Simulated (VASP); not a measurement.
# Sn2Ir (Fm-3m) in VASP: notebook, part 2 of 2

VASP 6.6.1.

**4. Single point, r2SCAN**

This run uses another cell than the first one, of 22.81 Å³/atom.

File POSCAR:

```
Sn2Ir
1.0
    0.0000000000      3.2463381400      3.2463381400
    3.2463381400      0.0000000000      3.2463381400
    3.2463381400      3.2463381400      0.0000000000
Sn Ir
2 1
Direct
    0.2500000000      0.2500000000      0.2500000000
    0.7500000000      0.7500000000      0.7500000000
    0.0000000000      0.0000000000      0.0000000000
```

File INCAR.step1:

```
SYSTEM = Sn2Ir
PREC = Accurate ; ENCUT = 520
ISMEAR = -1 ; SIGMA = 0.1
LREAL = .FALSE. ; LASPH = .TRUE.
NELM = 60 ; NBANDS = 26
GGA = PE ; ALGO = Normal
EDIFF = 1E-4 ; LWAVE = .TRUE.
LCHARG = .FALSE.
```

File INCAR.step2:

```
SYSTEM = Sn2Ir
PREC = Accurate ; ENCUT = 520
EDIFF = 1E-6 ; ISMEAR = -1
SIGMA = 0.1 ; LREAL = .FALSE.
LASPH = .TRUE. ; NELM = 60
ALGO = Normal ; ISIF = 2
LWAVE = .FALSE. ; LCHARG = .FALSE.
METAGGA = R2SCAN ; LMIXTAU = .TRUE.
NBANDS = 26 ; ISTART = 1
```

File KPOINTS:

```
regular mesh
0
G
  9 9 9
  0 0 0
```

Potentials or basis: VASP PAW PBE potentials, release 64 (Sn_d, Ir).

The run is started by

```bash
$ cat potpaw_PBE.64/Sn_d/POTCAR potpaw_PBE.64/Ir/POTCAR > POTCAR
$ cp INCAR.step1 INCAR
$ mpirun -np 1 vasp_std > vasp.out
$ cp INCAR.step2 INCAR
$ mpirun -np 1 vasp_std > vasp.out
```

OUTCAR:

```text
SYSTEM = Sn2Ir
   PREC = Accurate
   ENCUT = 520
   EDIFF = 1E-6
   ISMEAR = -1
   LREAL = .FALSE.
   LASPH = .TRUE.
   NELM = 60
   ISIF = 2
   METAGGA = R2SCAN
   ISTART = 1

 ion  position               nearest neighbor table
   1  0.250  0.250  0.250-   3 2.81   3 2.81   3 2.81   3 2.81   2 3.25   2 3.25   2 3.25   2 3.25
                             2 3.25   2 3.25
   2  0.750  0.750  0.750-   3 2.81   3 2.81   3 2.81   3 2.81   1 3.25   1 3.25   1 3.25   1 3.25
                             1 3.25   1 3.25
   3  0.000  0.000  0.000-   2 2.81   2 2.81   2 2.81   1 2.81   2 2.81   1 2.81   1 2.81   1 2.81

  LATTYP: Found a face centered cubic cell.
 ALAT       =     6.4926762800

  Lattice vectors:

 A1 = (   0.0000000000,   3.2463381400,   3.2463381400)
 A2 = (   3.2463381400,   0.0000000000,   3.2463381400)
 A3 = (   3.2463381400,   3.2463381400,   0.0000000000)

Analysis of symmetry for initial positions (statically):
=====================================================================
 Subroutine PRICEL returns:
 Original cell was already a primitive cell.

 Routine SETGRP: Setting up the symmetry group for a
[... 169 lines left out ...]

 E-fermi :   7.9392     XC(G=0): -11.9460

 val. band max:        7.8354311706   @ k =  -0.4444   0.1111   0.0000
 cond. band min:       7.9828040041   @ k =  -0.3333   0.2222   0.0000
 fundamental gap:      0.1473728335
 Fermi energy:         7.9392451286

 k-point     1 :       0.0000    0.0000    0.0000
  band No.  band energies     occupation
      1     -14.1915      2.00000
      2     -14.1915      2.00000
      3     -14.0936      2.00000
      4     -14.0936      2.00000
      5     -14.0936      2.00000
      6     -13.9558      2.00000
[... 685 lines left out ...]
     25      17.5636      0.00000
     26      18.6068      0.00000

 [... further k-points ...]

------------------------ aborting loop because EDIFF is reached ----------------------------------------

  FORCE on cell =-STRESS in cart. coord.  units (eV):
  Direction    XX          YY          ZZ          XY          YZ          ZX
  --------------------------------------------------------------------------------------
  -------------------------------------------------------------------------------------
  Total       -2.6686976     -2.6686976     -2.6686976      0.0000000      0.0000000     -0.0000000
  in kB      -62.4882963    -62.4882963    -62.4882963      0.0000000      0.0000000     -0.0000000
  external PRESSURE =     -62.4882963 kB  Pullay stress =       0.0000000 kB

 VOLUME and BASIS-vectors are now :
 -----------------------------------------------------------------------------
  energy-cutoff  :      520.00
  volume of cell :       68.42
      direct lattice vectors                 reciprocal lattice vectors
     0.000000000  3.246338140  3.246338140    -0.154019692  0.154019692  0.154019692
     3.246338140  0.000000000  3.246338140     0.154019692 -0.154019692  0.154019692
     3.246338140  3.246338140  0.000000000     0.154019692  0.154019692 -0.154019692

 POSITION                                       TOTAL-FORCE (eV/Angst)
 -----------------------------------------------------------------------------------
      1.62317      1.62317      1.62317         0.000000      0.000000      0.000000
      4.86951      4.86951      4.86951        -0.000000     -0.000000     -0.000000
      0.00000      0.00000      0.00000         0.000000     -0.000000      0.000000
 -----------------------------------------------------------------------------------
    total drift:                                0.000000      0.000000      0.000000

  FREE ENERGIE OF THE ION-ELECTRON SYSTEM (eV)
  ---------------------------------------------------
  free  energy   TOTEN  =      -102.7391159133 eV

  energy  without entropy=     -102.6978079393  energy(sigma->0) =     -102.71846193
```

OUTCAR.step1:

```text
SYSTEM = Sn2Ir
   PREC = Accurate
   ENCUT = 520
   ISMEAR = -1
   LREAL = .FALSE.
   LASPH = .TRUE.
[... 922 lines left out ...]
      1.62317      1.62317      1.62317         0.000000     -0.000000      0.000000
      4.86951      4.86951      4.86951        -0.000000      0.000000     -0.000000
      0.00000      0.00000      0.00000        -0.000000     -0.000000      0.000000
 -----------------------------------------------------------------------------------
    total drift:                                0.000000      0.000000      0.000000

  FREE ENERGIE OF THE ION-ELECTRON SYSTEM (eV)
  ---------------------------------------------------
  free  energy   TOTEN  =       -17.3896533478 eV

  energy  without entropy=      -17.3447658081  energy(sigma->0) =      -17.36720958
```

OSZICAR.step1:

```text
N       E                     dE             d eps       ncg     rms          rms(c)
DAV:   1     0.345029114781E+03    0.34503E+03   -0.18045E+04  1844   0.213E+03
DAV:   2     0.225455000695E+02   -0.32248E+03   -0.31238E+03  1820   0.505E+02
DAV:   3    -0.162917548091E+02   -0.38837E+02   -0.38135E+02  2080   0.164E+02
DAV:   4    -0.176559154247E+02   -0.13642E+01   -0.13598E+01  2130   0.335E+01
DAV:   5    -0.176927885571E+02   -0.36873E-01   -0.36869E-01  2460   0.534E+00    0.749E+00
DAV:   6    -0.174800161725E+02    0.21277E+00   -0.32900E-01  2000   0.606E+00    0.319E+00
DAV:   7    -0.174070978663E+02    0.72918E-01   -0.12474E-01  2386   0.355E+00    0.178E+00
DAV:   8    -0.173888166931E+02    0.18281E-01   -0.78970E-02  2204   0.243E+00    0.346E-01
DAV:   9    -0.173893457971E+02   -0.52910E-03   -0.73787E-03  2064   0.102E+00    0.719E-02
DAV:  10    -0.173895656678E+02   -0.21987E-03   -0.53703E-04  2000   0.299E-01    0.505E-02
DAV:  11    -0.173896533478E+02   -0.87680E-04   -0.95725E-05  1604   0.659E-02
   1 F= -.17389653E+02 E0= -.17367210E+02  d E =-.448875E-01
```

Wall time 1.8 min (1 thread of Intel Xeon 6975P-C (Granite Rapids), shared host); peak memory 0.24 GiB.

What came out:

| Property | Result |
| --- | --- |
| Free energy | -102.7391 eV |
| Pressure | -6.2 GPa |
| Band gap on the k mesh | zero (an odd number of electrons rules out a gap without spin polarisation) |

Levels at points of the mesh, in eV from the Fermi level:
```tsv
k point	band 17	band 18	band 19	band 20	band 21	band 22
(0.00, 0.00, 0.00)	-2.06	3.57	3.57	3.57	3.89	3.89
```

Caveat: the cell stands under tension; the PAW data sets were made with another functional, which shifts forces and pressure a little; spin-orbit coupling is left out, which moves the levels of the heavy elements.

**5. Relaxation of the atoms, r2SCAN**

This run uses another cell than the first one, of 22.38 Å³/atom.

File POSCAR:

```
Sn2Ir
1.0
    0.0000000000      3.2257911500      3.2257911500
    3.2257911500      0.0000000000      3.2257911500
    3.2257911500      3.2257911500      0.0000000000
Sn Ir
2 1
Direct
    0.2500000000      0.2500000000      0.2500000000
    0.7500000000      0.7500000000      0.7500000000
    0.0000000000      0.0000000000      0.0000000000
```

File INCAR.step1:

```
SYSTEM = Sn2Ir
ALGO = Normal
EDIFF = 1E-4
ENCUT = 520
GGA = PE
ISMEAR = -1
LASPH = .True.
LCHARG = .False.
LREAL = .False.
LWAVE = .True.
NELM = 80
PREC = Accurate
SIGMA = 0.1
```

File INCAR.step2:

```
SYSTEM = Sn2Ir
ALGO = Normal
EDIFF = 1E-7
EDIFFG = -0.01
ENCUT = 520
IBRION = 2
ISIF = 2
ISMEAR = -1
ISTART = 1
LASPH = .True.
LCHARG = .False.
LMIXTAU = .True.
LREAL = .False.
LWAVE = .False.
METAGGA = R2SCAN
NELM = 80
NSW = 50
PREC = Accurate
SIGMA = 0.1
```

File KPOINTS:

```
k-points
0
Gamma
  9 9 9
  0 0 0
```

Potentials or basis: VASP PAW PBE potentials, release 64 (Sn_d, Ir).

The run is started by

```bash
$ cat potpaw_PBE.64/Sn_d/POTCAR potpaw_PBE.64/Ir/POTCAR > POTCAR
$ cp INCAR.step1 INCAR
$ mpirun -np 1 vasp_std > vasp.out
$ cp INCAR.step2 INCAR
$ mpirun -np 1 vasp_std > vasp.out
```

OUTCAR:

```text
SYSTEM = Sn2Ir
   EDIFF = 1E-7
   EDIFFG = -0.01
   ENCUT = 520
   IBRION = 2
   ISIF = 2
   ISMEAR = -1
   ISTART = 1
   LASPH = .True.
   LREAL = .False.
   METAGGA = R2SCAN
   NELM = 80
   NSW = 50
   PREC = Accurate

 ion  position               nearest neighbor table
   1  0.250  0.250  0.250-   3 2.79   3 2.79   3 2.79   3 2.79   2 3.23   2 3.23   2 3.23   2 3.23
                             2 3.23   2 3.23
   2  0.750  0.750  0.750-   3 2.79   3 2.79   3 2.79   3 2.79   1 3.23   1 3.23   1 3.23   1 3.23
[... 801 lines left out ...]
  Direction    XX          YY          ZZ          XY          YZ          ZX
  --------------------------------------------------------------------------------------
  -------------------------------------------------------------------------------------
  Total       -1.8192535     -1.8192535     -1.8192535      0.0000000     -0.0000000      0.0000000
  in kB      -43.4175257    -43.4175257    -43.4175257      0.0000000     -0.0000000      0.0000000
  external PRESSURE =     -43.4175257 kB  Pullay stress =       0.0000000 kB

 VOLUME and BASIS-vectors are now :
 -----------------------------------------------------------------------------
  energy-cutoff  :      520.00
  volume of cell :       67.13
      direct lattice vectors                 reciprocal lattice vectors
     0.000000000  3.225791150  3.225791150    -0.155000735  0.155000735  0.155000735
     3.225791150  0.000000000  3.225791150     0.155000735 -0.155000735  0.155000735
     3.225791150  3.225791150  0.000000000     0.155000735  0.155000735 -0.155000735

 POSITION                                       TOTAL-FORCE (eV/Angst)
 -----------------------------------------------------------------------------------
      1.61290      1.61290      1.61290         0.000000      0.000000     -0.000000
      4.83869      4.83869      4.83869        -0.000000     -0.000000      0.000000
      0.00000      0.00000      0.00000         0.000000      0.000000      0.000000
 -----------------------------------------------------------------------------------
    total drift:                                0.000000      0.000000      0.000000

  FREE ENERGIE OF THE ION-ELECTRON SYSTEM (eV)
  ---------------------------------------------------
  free  energy   TOTEN  =      -102.7813141712 eV

  energy  without entropy=     -102.7414681509  energy(sigma->0) =     -102.76139116

 reached required accuracy - stopping structural energy minimisation
```

OUTCAR.step1:

```text
SYSTEM = Sn2Ir
   EDIFF = 1E-4
   ENCUT = 520
   GGA = PE
   ISMEAR = -1
   LASPH = .True.
[... 826 lines left out ...]
      1.61290      1.61290      1.61290         0.000000     -0.000000     -0.000000
      4.83869      4.83869      4.83869        -0.000000      0.000000     -0.000000
      0.00000      0.00000      0.00000         0.000000     -0.000000      0.000000
 -----------------------------------------------------------------------------------
    total drift:                                0.000000      0.000000      0.000000

  FREE ENERGIE OF THE ION-ELECTRON SYSTEM (eV)
  ---------------------------------------------------
  free  energy   TOTEN  =       -17.4042198838 eV

  energy  without entropy=      -17.3609278163  energy(sigma->0) =      -17.38257385
```

Run time: 5.9 min. Hardware: 1 thread of Oxide Virtual Turin-like, shared host; peak memory 0.2 GiB.

What came out:

```yaml
Free_energy: -102.7813 eV
Pressure_after_relaxing: -4.3 GPa
Band_gap_on_the_k_mesh: zero (an odd number of electrons rules out a gap without spin polarisation)
```

Final structure:
```xyz
3
Lattice="0.0000 3.2258 3.2258 3.2258 0.0000 3.2258 3.2258 3.2258 0.0000" Properties=species:S:1:pos:R:3 pbc="T T T"
Sn    1.6129    1.6129    1.6129
Sn    4.8387    4.8387    4.8387
Ir    0.0000    0.0000    0.0000
```

Levels at points of the mesh, in eV from the Fermi level:
```tsv
k point	band 16	band 17	band 18	band 19	band 20	band 21	band 22
(0.00, 0.00, 0.00)	-2.13	-2.13	3.62	3.62	3.62	3.96	3.96
```

Caveat: the relaxation stopped at its first step, so nothing moved; the PAW data sets were made with another functional, which shifts forces and pressure a little; spin-orbit coupling is left out, which moves the levels of the heavy elements.

**6. The runs side by side**

```csv
task,cell,gap on the mesh (eV),pressure (GPa)
single point,"a = 4.533 Å, angles 60.0°, 3 atoms",none,-2.2
single point,"a = 4.562 Å, angles 60.0°, 3 atoms",none,-4.3
single point,"a = 4.591 Å, angles 60.0°, 3 atoms",none,-6.2
relaxation of the atoms,"atoms relaxed from a = 4.562 Å, angles 60.0°, 3 atoms",none,-4.3
```

Alike in all rows: level r2SCAN; potentials or basis VASP PAW PBE potentials, release 64 (Sn_d, Ir); no spin polarisation; k mesh 9 × 9 × 9; cutoff (eV) 520; smearing fermi-dirac 0.1 eV.

Caveats: the PAW data sets were made with another functional, which shifts forces and pressure a little; spin-orbit coupling is left out, which moves the levels of the heavy elements; the cell stands under tension (at least some runs); the relaxation stopped at its first step, so nothing moved (at least some runs).

Total energies depend on the potentials used, so only differences within one code and one set of settings carry meaning.
